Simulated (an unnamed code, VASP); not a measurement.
# Rb2TlI2Br in two plane-wave programs, part 2 of 2

Aim: how closely do two programs agree when they are given the same cell, functional and k mesh? The cell is invented: As first built, before any earlier steps moved the atoms (in the runner's words): it takes the Rb3I2Br structure with some of its atoms replaced by other elements, volume scaled by an estimate. It may not be a known or stable phase. The cell is taken from a series of VASP runs on this material, whose earlier steps may have relaxed, scaled or displaced it; both programs get it as it stands.

VASP 6.6.1 and the unnamed code.

So far: The structure; the unnamed code: relaxation of cell and atoms, PBE.

## (3) VASP: relaxation of cell and atoms, PBE

Level of this step: PBE; plane waves and PAW (Tl_d, I, Rb_sv, Br); invented cell (VASP).

The same cell, functional, mesh and smearing now go to VASP, with its own data sets and cutoff.

Lines of VASP's logs that name or quote its potential files are left out.

The input, INCAR:

```
SYSTEM = Rb2TlI2Br
PREC = Accurate
ENCUT = 520
EDIFF = 1E-06
NELM = 100
ISMEAR = -1
SIGMA = 0.05
LREAL = .FALSE.
ALGO = Normal
GGA = PE
NBANDS = 32
LORBIT = 11
LWAVE = .FALSE.
LCHARG = .FALSE.
KPAR = 2
IBRION = 2
NSW = 60
ISIF = 3
EDIFFG = -0.01
```

The input, POSCAR:

```
Rb2TlI2Br
1.0
   -2.5215668621      3.6698514095      7.6441844523
    2.5215668621     -3.6698514095      7.6441844523
    2.5215668621      3.6698514095     -7.6441844523
Tl I Rb Br
1 2 2 1
Direct
    0.0000000000      0.0000000000      0.0000000000
    0.1639522141      0.6639522141      0.5000000000
    0.8360477859      0.3360477859      0.5000000000
    0.3454604277      0.3454604277      0.0000000000
    0.6545395723      0.6545395723      0.0000000000
    0.5000000000      0.0000000000      0.5000000000
```

The input, KPOINTS:

```
Automatic mesh
0
Gamma
7 7 7
0 0 0
```

Potentials, in the order of the species: Tl_d, I, Rb_sv and Br (PBE family, release 64).

The run is started by

```sh
$ mpirun -np 2 vasp_std
```

Numbers of over 12 decimals in the logs are rounded to 6 here.

Output:

```text
[banner, memory and clock lines left out]
running    2 mpi-ranks, on    1 nodes
 distrk:  each k-point on    1 cores,    2 groups
 distr:  one band on    1 cores,    1 groups

 POSCAR found type information on POSCAR TlI RbBr
 POSCAR found :  4 types and       6 ions
 LDA part: xc-table for (Slater+PW92), standard interpolation
 POSCAR, INCAR and KPOINTS ok, starting setup
 FFT: planning ... GRIDC
 FFT: planning ... GRID_SOFT
 FFT: planning ... GRID
 WAVECAR not read
 entering main loop
       N       E                     dE             d eps       ncg     rms          rms(c)
DAV:   1     0.345060035382E+03    0.34506E+03   -0.21828E+04  4096   0.134E+03
DAV:   2     0.123778334390E+02   -0.33268E+03   -0.32548E+03  5448   0.262E+02
DAV:   3    -0.166285472433E+02   -0.29006E+02   -0.28950E+02  5648   0.752E+01
DAV:   4    -0.172243430498E+02   -0.59580E+00   -0.59526E+00  5568   0.115E+01
DAV:   5    -0.172506880416E+02   -0.26345E-01   -0.26344E-01  6064   0.189E+00    0.430E+00
DAV:   6    -0.166748294022E+02    0.57586E+00   -0.92792E-01  4712   0.334E+00    0.299E+00
DAV:   7    -0.166106373450E+02    0.64192E-01   -0.55417E-01  4688   0.305E+00    0.149E+00
DAV:   8    -0.166348131639E+02   -0.24176E-01   -0.81392E-02  5072   0.120E+00    0.264E-01
DAV:   9    -0.166364214731E+02   -0.16083E-02   -0.51975E-03  5448   0.287E-01    0.172E-01
DAV:  10    -0.166382179151E+02   -0.17964E-02   -0.21301E-03  5016   0.191E-01    0.481E-02
DAV:  11    -0.166385619861E+02   -0.34407E-03   -0.38638E-04  5264   0.830E-02    0.265E-02
DAV:  12    -0.166385900319E+02   -0.28046E-04   -0.29954E-05  5360   0.255E-02    0.705E-03
DAV:  13    -0.166386043881E+02   -0.14356E-04   -0.20606E-05  4984   0.198E-02    0.425E-03
DAV:  14    -0.166386052933E+02   -0.90522E-06   -0.21470E-06  3992   0.539E-03
   1 F= -.16638605E+02 E0= -.16638605E+02  d E =-.166386E+02
[...]
2 F= -.16639431E+02 E0= -.16639431E+02  d E =-.826050E-03
[...]
3 F= -.16640146E+02 E0= -.16640146E+02  d E =-.154062E-02
[...]
4 F= -.16640368E+02 E0= -.16640368E+02  d E =-.222059E-03
[...]
5 F= -.16640571E+02 E0= -.16640571E+02  d E =-.425585E-03
[...]
6 F= -.16640761E+02 E0= -.16640761E+02  d E =-.189994E-03
 trial-energy change:   -0.000190  1 .order   -0.000188   -0.000227   -0.000150
 step:   5.9455(harm=  5.9455)  dis= 0.01197  next Energy=   -16.640907 (dE=-0.335E-03)
 bond charge predicted
       N       E                     dE             d eps       ncg     rms          rms(c)
DAV:   1    -0.166414571993E+02   -0.69537E-03   -0.20672E-01  4096   0.195E+00    0.214E-01
DAV:   2    -0.166412239896E+02    0.23321E-03   -0.88278E-03  4704   0.441E-01    0.873E-02
DAV:   3    -0.166409792339E+02    0.24476E-03   -0.58859E-04  5512   0.122E-01    0.518E-02
DAV:   4    -0.166409168682E+02    0.62366E-04   -0.12130E-04  5472   0.531E-02    0.227E-02
DAV:   5    -0.166409106514E+02    0.62168E-05   -0.17368E-05  6000   0.196E-02    0.821E-03
DAV:   6    -0.166409100197E+02    0.63172E-06   -0.13754E-06  3368   0.722E-03
   7 F= -.16640910E+02 E0= -.16640910E+02  d E =-.338521E-03
 curvature:  -6.18 expect dE=-0.620E-04 dE for cont linesearch -0.902E-07
 trial: gam=-0.11882 g(F)=  0.110E-05 g(S)=  0.892E-05 ort =-0.185E-05 (trialstep = 0.280E+01)
 search vector abs. value=  0.138E-04
 reached required accuracy - stopping structural energy minimisation
```

From OUTCAR (step 3):

```text
ion  position               nearest neighbor table
   1  0.000  0.000  0.000-   2 3.56   3 3.56   2 3.56   3 3.56
   2  0.164  0.664  0.500-   1 3.56   1 3.56   5 3.67   5 3.67   4 3.75   4 3.75
   3  0.836  0.336  0.500-   1 3.56   1 3.56   4 3.67   4 3.67   5 3.75   5 3.75
   4  0.345  0.345  0.000-   6 3.46   6 3.46   3 3.67   3 3.67   2 3.75   2 3.75   5 4.73   5 5.32
                             5 5.32   5 5.32   5 5.32
   5  0.655  0.655  0.000-   6 3.46   6 3.46   2 3.67   2 3.67   3 3.75   3 3.75   4 4.73   4 5.32
                             4 5.32   4 5.32   4 5.32
   6  0.500  0.000  0.500-   5 3.46   4 3.46   5 3.46   4 3.46

  LATTYP: Found a body centered orthorhombic cell.
 ALAT       =     5.0431337242
 B/A-ratio  =     1.4553853259
 C/A-ratio  =     3.0315216174

 Subroutine GETGRP returns: Found  8 space group operations
 (whereof  8 operations were pure point group operations)

The static configuration has the point symmetry D_2h.

 Found     64 irreducible k-points:

   k-points           NKPTS =     64   k-points in BZ     NKDIM =     64   number of bands    NBANDS=     32

   dimension x,y,z NGX =    70 NGY =   70 NGZ =   70
   dimension x,y,z NGXF=   140 NGYF=  140 NGZF=  140

   ENCUT  =  520.0 eV  38.22 Ry    6.18 a.u.  16.45 16.45 16.45*2*pi/ulx,y,z

   NELECT =      52.0000    total number of electrons

 k-points in reciprocal lattice and weights: Automatic mesh
   0.00000000  0.00000000  0.00000000       0.003
   0.14285714  0.00000000 -0.00000000       0.012
   0.28571429  0.00000000 -0.00000000       0.012
   0.42857143  0.00000000 -0.00000000       0.012
   0.00000000  0.14285714 -0.00000000       0.012
   0.14285714  0.14285714 -0.00000000       0.023
   0.28571429  0.14285714 -0.00000000       0.023
   0.42857143  0.14285714 -0.00000000       0.023
  -0.42857143  0.14285714  0.00000000       0.023
[...]
0.42857143 -0.42857143  0.42857143       0.006
  -0.42857143 -0.42857143  0.42857143       0.006

 average (electrostatic) potential at core
       1 -88.2193       2 -94.2942       3 -94.2942       4 -37.9337       5 -37.9337
       6 -63.9253

 E-fermi :   0.9350

 k-point     1 :       0.0000    0.0000    0.0000
  band No.  band energies     occupation
    ...
     22      -0.8083      2.00000
     23      -0.7788      2.00000
     24      -0.7230      2.00000
     25      -0.6582      2.00000
     26      -0.6203      2.00000
     27       3.7931      0.00000
     28       4.1177      0.00000
     29       4.4965      0.00000
     30       4.6283      0.00000
     31       5.8871      0.00000
    ...

 k-point     2 :       0.1429    0.0000   -0.0000
  band No.  band energies     occupation
    ...
     22      -0.8993      2.00000
     23      -0.8120      2.00000
     24      -0.7702      2.00000
     25      -0.7047      2.00000
     26      -0.5070      2.00000
     27       3.6988      0.00000
     28       4.0950      0.00000
     29       4.5171      0.00000
     30       4.5924      0.00000
     31       5.7706      0.00000
    ...

 k-point     3 :       0.2857    0.0000   -0.0000
  band No.  band energies     occupation
    ...
     22      -1.0386      2.00000
     23      -0.8696      2.00000
     24      -0.8528      2.00000
     25      -0.6841      2.00000
     26      -0.4087      2.00000
     27       3.5626      0.00000
     28       3.6585      0.00000
     29       4.5151      0.00000
     30       4.9519      0.00000
     31       5.6349      0.00000
    ...

  Total        0.0105107      0.0315996     -0.0006736      0.0000000      0.0000000      0.0000000
  in kB        0.0592883      0.1782452     -0.0037994      0.0000000      0.0000000      0.0000000
  external PRESSURE =       0.0779114 kB  Pullay stress =       0.0000000 kB

  energy-cutoff  :      520.00
  volume of cell :      284.04
      direct lattice vectors                 reciprocal lattice vectors
    -2.529172669  3.649971772  7.692117065     0.000000000  0.136987361  0.065001611
     2.529172669 -3.649971772  7.692117065     0.197693106  0.000000000  0.065001611
     2.529172669  3.649971772 -7.692117065     0.197693106  0.136987361  0.000000000

 POSITION                                       TOTAL-FORCE (eV/Angst)
 -----------------------------------------------------------------------------------
      0.00000     -0.00000      0.00000         0.000000     -0.000000      0.000000
      2.52917      0.00000      2.49698         0.000000      0.000000      0.003249
     -0.00000      3.64997      5.19514        -0.000000     -0.000000     -0.003249
      0.00000      0.00000      5.30047         0.000000      0.000000     -0.000946
      0.00000      0.00000     10.08377         0.000000     -0.000000      0.000946
      0.00000      3.64997      0.00000         0.000000     -0.000000      0.000000
 -----------------------------------------------------------------------------------
    total drift:                                0.000000     -0.000000     -0.000000

  FREE ENERGIE OF THE ION-ELECTRON SYSTEM (eV)
  ---------------------------------------------------
  free  energy   TOTEN  =       -16.6409100197 eV

  energy  without entropy=      -16.6409100196  energy(sigma->0) =      -16.64091002

 reached required accuracy - stopping structural energy minimisation

 total charge
# of ion       s       p       d       tot
------------------------------------------
    1        1.310   0.127   9.663  11.100
    2        1.498   2.826   0.002   4.326
    3        1.498   2.826   0.002   4.326
    4        1.939   5.349   0.020   7.308
    5        1.939   5.349   0.020   7.308
    6        1.602   3.267   0.001   4.871
--------------------------------------------------
tot          9.786  19.746   9.709  39.240

[... 3 further parts left out ...]
```

CONTCAR:

```
Rb2TlI2Br
   1.00000000000000
    -2.5291726687382421    3.6499717720529814    7.6921170648290875
     2.5291726687382421   -3.6499717720529814    7.6921170648290875
     2.5291726687382421    3.6499717720529814   -7.6921170648290875
  Tl              I               Rb              Br
     1     2     2     1
Direct
     0.0000000000000000    0.0000000000000000    0.0000000000000000
     0.1623074112624810    0.6623074112624809    0.5000000000000000
     0.8376925887375191    0.3376925887375190    0.5000000000000000
     0.3445388176701529    0.3445388176701529    0.0000000000000000
     0.6554611823298471    0.6554611823298471    0.0000000000000000
     0.5000000000000000    0.0000000000000000    0.5000000000000000
```

The run keeps the 8 symmetry operations of its start, so it cannot find a distortion of lower symmetry.

## (4) Comparison

Known differences besides the potentials themselves: both relaxations stop at a tolerance, which leaves soft axes loose, and VASP keeps its plane-wave basis; the data sets hold 72 valence electrons in the unnamed code (default PAW (the set named soft_2) files) and 52 in VASP; the cutoff is 420 eV in the unnamed code and 520 eV in VASP; VASP leaves aspherical gradient terms in its spheres out (LASPH is not set), the unnamed code keeps them; the unnamed code adds a Pulay correction to the stress that steers its cell, VASP none. Total energies have different zeros and are not compared.

Both answers:

```csv
quantity,unnamed code,VASP,difference
volume (Å³),284.15,284.04,+0.04 %
"edge a after relaxation, in the typed setting (Å)",8.874,8.882,-0.09 %
```

The walks stopped with 0.00 GPa left in the unnamed code and 0.01 GPa in VASP; each walk ends within a tolerance, so the volume difference is uncertain by about these residues over the bulk modulus, most in soft cells.

## (5) Summary of results

- difference in edge a after relaxation, in the typed setting (relaxation of cell and atoms, PBE): -0.086 %

What this shows: The difference in edge a after relaxation, in the typed setting is -0.086 % (relaxation of cell and atoms, PBE), within the 1.2 % picked in this series as the mark of a large difference, as far as the stopping tolerances let one tell. Such differences can come from data sets, numerical settings and the points named under the comparisons, not from the functional's error against experiment.

[Lines on the potential files, build, host, timing and source positions are cut from VASP's logs without a mark.]

[Logs are printed without paths, hosts, clocks, repeated set-up lines and the standing remarks that a program may print on its own settings, such as how far it seeks lower states.]

[Hosts, paths, dates, database ids (printed as entryN), source tags and the programs' standing remarks are cut or masked in the printed files.]
